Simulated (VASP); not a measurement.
# LuPt3 (Pm-3m) in VASP: single point with PBEsol

Aim: the single point of LuPt3 with PBEsol.

Everything below comes from runs of VASP 6.6.1. Logs are shortened: lines on timing, memory, paths and dates and some standing lists are left out, and cuts for length are marked.

### 1 The cell of the first run

It takes space group Pm-3m (No. 221, cubic). The conventional cell has a = 4.027 Å, b = 4.027 Å, c = 4.027 Å, α = 90.00°, β = 90.00°, γ = 90.00°. Within 3.8 Å of Lu (site symmetry m-3m) lie 12 Pt at 2.85 Å. Within 3.8 Å of Pt (site symmetry 4/mmm) lie 4 Lu at 2.85 Å and 8 Pt at 2.85 Å.

### 2 Single point, PBEsol

INCAR

```
SYSTEM = LuPt3
PREC     = Accurate       ! precision mode
ENCUT    = 600            ! plane-wave cutoff, eV
EDIFF    = 1E-6           ! SCF threshold, eV
ISMEAR   = -1             ! smearing method
SIGMA    = 0.1            ! smearing width, eV
LREAL    = .False.        ! projectors in reciprocal space
LASPH    = .True.         ! aspherical terms in the spheres
NELM     = 120            ! most SCF steps
ALGO     = Normal         ! electronic algorithm
ISIF     = 2              ! what is computed and relaxed
LWAVE    = .False.        ! write WAVECAR
LCHARG   = .False.        ! write CHGCAR
GGA      = PS             ! functional
NBANDS   = 36             ! bands
GGA_COMPAT= .False.
```

KPOINTS

```
regular mesh
0
Gamma
  6 6 6
  0 0 0
```

POSCAR

```
LuPt3
1.0
    4.0270000000      0.0000000000      0.0000000000
    0.0000000000      4.0270000000      0.0000000000
    0.0000000000      0.0000000000      4.0270000000
Lu Pt
1 3
Direct
    0.0000000000      0.0000000000      0.0000000000
    0.0000000000      0.5000000000      0.5000000000
    0.5000000000      0.0000000000      0.5000000000
    0.5000000000      0.5000000000      0.0000000000
```

Potentials or basis: VASP PAW PBE potentials, release 64 (Lu, Pt).

The run is started by

```console
$ cat potpaw_PBE.64/Lu/POTCAR potpaw_PBE.64/Pt/POTCAR > POTCAR
$ mpirun -np 1 vasp_std > vasp.out
```

OUTCAR:

```text
SYSTEM = LuPt3
   PREC = Accurate
   ENCUT = 600
   EDIFF = 1E-6
   ISMEAR = -1
   LREAL = .False.
   LASPH = .True.
   NELM = 120
   ISIF = 2
   GGA = PS

 ion  position               nearest neighbor table
   1  0.000  0.000  0.000-   2 2.85   3 2.85   4 2.85   2 2.85   3 2.85   2 2.85   4 2.85   2 2.85
                             3 2.85   4 2.85   3 2.85   4 2.85
   2  0.000  0.500  0.500-   1 2.85   3 2.85   4 2.85   1 2.85   4 2.85   1 2.85   3 2.85   1 2.85
                             3 2.85   4 2.85   4 2.85   3 2.85
   3  0.500  0.000  0.500-   1 2.85   2 2.85   4 2.85   1 2.85   4 2.85   2 2.85   4 2.85   4 2.85
                             1 2.85   2 2.85   1 2.85   2 2.85
   4  0.500  0.500  0.000-   1 2.85   2 2.85   3 2.85   2 2.85   3 2.85   1 2.85   3 2.85   3 2.85
                             1 2.85   2 2.85   2 2.85   1 2.85

  LATTYP: Found a simple cubic cell.
 ALAT       =     4.0270000000

  Lattice vectors:

 A1 = (   4.0270000000,   0.0000000000,   0.0000000000)
 A2 = (   0.0000000000,   4.0270000000,   0.0000000000)
 A3 = (   0.0000000000,   0.0000000000,   4.0270000000)

Analysis of symmetry for initial positions (statically):
=====================================================================
 Subroutine PRICEL returns:
 Original cell was already a primitive cell.

 Routine SETGRP: Setting up the symmetry group for a
 simple cubic supercell.

 Subroutine GETGRP returns: Found 48 space group operations
 (whereof 48 operations were pure point group operations)
 out of a pool of 48 trial point group operations.

The static configuration has the point symmetry O_h .

Analysis of symmetry for dynamics (positions and initial velocities):
=====================================================================
 Subroutine PRICEL returns:
 Original cell was already a primitive cell.

 Routine SETGRP: Setting up the symmetry group for a
 simple cubic supercell.

 Subroutine GETGRP returns: Found 48 space group operations
 (whereof 48 operations were pure point group operations)
 out of a pool of 48 trial point group operations.

The dynamic configuration has the point symmetry O_h .

 Subroutine INISYM returns: Found 48 space group operations
 (whereof 48 operations are pure point group operations),
 and found     1 'primitive' translations

----------------------------------------------------------------------------------------

                                     Primitive cell

  volume of cell :      65.3048

  direct lattice vectors                    reciprocal lattice vectors
     4.027000000  0.000000000  0.000000000     0.248323814  0.000000000  0.000000000
     0.000000000  4.027000000  0.000000000     0.000000000  0.248323814  0.000000000
     0.000000000  0.000000000  4.027000000     0.000000000  0.000000000  0.248323814

  length of vectors
     4.027000000  4.027000000  4.027000000     0.248323814  0.248323814  0.248323814

  position of ions in fractional coordinates (direct lattice)
     0.000000000  0.000000000  0.000000000
     0.000000000  0.500000000  0.500000000
     0.500000000  0.000000000  0.500000000
     0.500000000  0.500000000  0.000000000

  ion indices of the primitive-cell ions
   primitive index   ion index
                 1           1
                 2           2
                 3           3
                 4           4

----------------------------------------------------------------------------------------

 KPOINTS: regular mesh

Automatic generation of k-mesh.
 Grid dimensions read from file:
 generate k-points for:    6    6    6

 Generating k-lattice:

  Cartesian coordinates                     Fractional coordinates (reciprocal lattice)
     0.041387302  0.000000000  0.000000000     0.166666667  0.000000000  0.000000000
     0.000000000  0.041387302  0.000000000     0.000000000  0.166666667  0.000000000
     0.000000000  0.000000000  0.041387302     0.000000000  0.000000000  0.166666667

  Length of vectors
     0.041387302  0.041387302  0.041387302

  Shift w.r.t. Gamma in fractional coordinates (k-lattice)
     0.000000000  0.000000000  0.000000000

 Subroutine IBZKPT returns following result:
 ===========================================

 Found     20 irreducible k-points:

 Following reciprocal coordinates:
            Coordinates               Weight
  0.000000  0.000000  0.000000      1.000000
  0.166667  0.000000  0.000000      6.000000
  0.333333  0.000000  0.000000      6.000000
  0.500000  0.000000  0.000000      3.000000
  0.166667  0.166667  0.000000     12.000000
  0.333333  0.166667  0.000000     24.000000
[... 12 lines left out ...]
  0.500000  0.500000  0.333333      6.000000
  0.500000  0.500000  0.500000      1.000000
   k-points           NKPTS =     20   k-points in BZ     NKDIM =     20   number of bands    NBANDS=     36
   number of dos      NEDOS =    301   number of ions     NIONS =      4
   total plane-waves  NPLWV =  32768
   dimension x,y,z NGX =    32 NGY =   32 NGZ =   32
   dimension x,y,z NGXF=    64 NGYF=   64 NGZF=   64
   ions per type =               1   3
   NGX,Y,Z   is equivalent  to a cutoff of  13.21, 13.21, 13.21 a.u.
   NGXF,Y,Z  is equivalent  to a cutoff of  26.42, 26.42, 26.42 a.u.
 SYSTEM =  LuPt3
   PREC   = accura    normal or accurate (medium, high low for compatibility)
   ISTART =      0    job   : 0-new  1-cont  2-samecut
   ICHARG =      2    charge: 1-file 2-atom 10-const
   ISPIN  =      1    spin polarized calculation?
   LNONCOLLINEAR =      F non collinear calculations
   LSORBIT =      F    spin-orbit coupling
   LASPH  =      T    aspherical Exc in radial PAW
   ENCUT  =  600.0 eV  44.10 Ry    6.64 a.u.   8.04  8.04  8.04*2*pi/ulx,y,z
   NELM   =    120;   NELMIN=  2; NELMDL= -5     # of ELM steps
   EDIFF  = 0.1E-05   stopping-criterion for ELM
   LREAL  =      F    real-space projection
   EDIFFG = 0.1E-04   stopping-criterion for IOM
   NSW    =      0    number of steps for IOM
   IBRION =     -1    ionic relax: 0-MD 1-quasi-New 2-CG
   NFREE  =      0    steps in history (QN), initial steepest desc. (CG)
   ISIF   =      2    stress and relaxation
   ISYM   =      2    0-nonsym 1-usesym 2-fastsym
   POTIM  = 0.5000    time-step for ionic-motion
   TEBEG  =    0.0;   TEEND  =   0.0 temperature during run
   PSTRESS=    0.0 pullay stress
   NELECT =      55.0000    total number of electrons
   NUPDOWN=      -1.0000    fix difference up-down
   EMIN   =  10.00;   EMAX   =-10.00  energy-range for DOS
   EFERMI =   0.00;   METHOD = LEGACY
   ISMEAR =    -1;   SIGMA  =   0.10  broadening in eV -4-tet -1-fermi 0-gaus
   EFERMI_NEDOS =   21; number of points for ismear=-14 and -15
   IALGO  =     38    algorithm
   IMIX   =      4    mixing-type and parameters
     AMIX     =   0.40;   BMIX     =  1.00
     AMIX_MAG =   1.60;   BMIX_MAG =  1.00
  volume/ion in A,a.u.               =      16.33       110.17
  Fermi-wavevector in a.u.,A,eV,Ry     =   1.546016  2.921547 32.520193  2.390167
  Thomas-Fermi vector in A             =   2.651313
   LORBIT       =      0    0 simple, 1 ext, 2 COOP (PROOUT), +10 PAW based schemes
   GGA     = PS    functional components
   LHFCALC =     F    Hartree Fock is set to
   AEXX    =    0.0000 exact exchange contribution
   IVDW    =     0    specifies the selected vdW correction
   LEPSILON=     F    determine dielectric tensor
   LRPA    =     F    only Hartree local field effects (RPA)
 non-spin polarized calculation
  energy-cutoff  :      600.00
  volume of cell :       65.30
 maximum number of plane-waves:      2212
   NGX = 17   NGY = 17   NGZ = 17

 number of electron      55.0000020 magnetization

 Free energy of the ion-electron system (eV)
  ---------------------------------------------------
  ext. energy  EPLUGINS =         0.00000000
  ---------------------------------------------------
  free energy    TOTEN  =       -30.04193748 eV

  energy without entropy =      -29.95913035  energy(sigma->0) =      -30.00053392

 E-fermi :   8.3675     XC(G=0): -13.3650

 val. band max:        8.3616167230   @ k =   0.3333   0.3333   0.3333
 cond. band min:       8.3964546200   @ k =   0.5000   0.5000   0.5000
 fundamental gap:      0.0348378970
 Fermi energy:         8.3675339611

 k-point     1 :       0.0000    0.0000    0.0000
  band No.  band energies     occupation
      1     -46.4881      2.00000
      2     -17.2618      2.00000
      3     -17.2618      2.00000
      4     -17.2618      2.00000
      5      -0.6017      2.00000
      6       2.4014      2.00000
[... 28 lines left out ...]
     35      15.7669      0.00000
     36      19.0311      0.00000

 k-point     2 :       0.1667    0.0000    0.0000
  band No.  band energies     occupation
      1     -46.4875      2.00000
      2     -17.2900      2.00000
      3     -17.2656      2.00000
      4     -17.2656      2.00000
      5      -0.2234      2.00000
      6       2.5566      2.00000
[... 28 lines left out ...]
     35      15.6606      0.00000
     36      16.6111      0.00000

 k-point     3 :       0.3333    0.0000    0.0000
  band No.  band energies     occupation
      1     -46.4863      2.00000
      2     -17.3457      2.00000
      3     -17.2731      2.00000
      4     -17.2731      2.00000
      5       0.8141      2.00000
      6       2.7701      2.00000
[... 28 lines left out ...]
     35      16.5326      0.00000
     36      16.5326      0.00000
[... 586 lines left out ...]
 k-point    19 :       0.5000    0.5000    0.3333
  band No.  band energies     occupation
      1     -46.4846      2.00000
      2     -17.3212      2.00000
      3     -17.3212      2.00000
      4     -17.3076      2.00000
      5       2.2887      2.00000
      6       2.2905      2.00000
[... 28 lines left out ...]
     35      15.4796      0.00000
     36      18.4385      0.00000

 k-point    20 :       0.5000    0.5000    0.5000
  band No.  band energies     occupation
      1     -46.4846      2.00000
      2     -17.3135      2.00000
      3     -17.3135      2.00000
      4     -17.3135      2.00000
      5       2.0677      2.00000
      6       2.0677      2.00000
[... 28 lines left out ...]
     35      15.1108      0.00000
     36      18.1936      0.00000

------------------------ aborting loop because EDIFF is reached ----------------------------------------

  FORCE on cell =-STRESS in cart. coord.  units (eV):
  Direction    XX          YY          ZZ          XY          YZ          ZX
  --------------------------------------------------------------------------------------
  -------------------------------------------------------------------------------------
  Total       -0.0227945     -0.0227945     -0.0227945     -0.0000000     -0.0000000      0.0000000
  in kB       -0.5592379     -0.5592379     -0.5592379     -0.0000000     -0.0000000      0.0000000
  external PRESSURE =      -0.5592379 kB  Pullay stress =       0.0000000 kB

 VOLUME and BASIS-vectors are now :
 -----------------------------------------------------------------------------
  energy-cutoff  :      600.00
  volume of cell :       65.30
      direct lattice vectors                 reciprocal lattice vectors
     4.027000000  0.000000000  0.000000000     0.248323814  0.000000000  0.000000000
     0.000000000  4.027000000  0.000000000     0.000000000  0.248323814  0.000000000
     0.000000000  0.000000000  4.027000000     0.000000000  0.000000000  0.248323814

 POSITION                                       TOTAL-FORCE (eV/Angst)
 -----------------------------------------------------------------------------------
      0.00000      0.00000      0.00000         0.000000      0.000000      0.000000
      0.00000      2.01350      2.01350         0.000000      0.000000      0.000000
      2.01350      0.00000      2.01350         0.000000      0.000000      0.000000
      2.01350      2.01350      0.00000         0.000000      0.000000      0.000000
 -----------------------------------------------------------------------------------
    total drift:                                0.000000     -0.000000     -0.000000

  FREE ENERGIE OF THE ION-ELECTRON SYSTEM (eV)
  ---------------------------------------------------
  free  energy   TOTEN  =       -30.0419374807 eV

  energy  without entropy=      -29.9591303504  energy(sigma->0) =      -30.00053392
```

Wall time 50 s (1 thread of Intel Xeon 8259CL, shared host); peak memory 0.22 GiB.

What came out:

- Free energy: -30.0419 eV
- Pressure: -0.1 GPa
- Band gap on the k mesh: zero (an odd number of electrons rules out a gap without spin polarisation)

Caveat: the PAW data sets were made with another functional, which shifts forces and pressure a little; spin-orbit coupling is left out, which moves the levels of the heavy elements.

The gap in the log of VASP goes by the Fermi energy; the results here count the filled bands.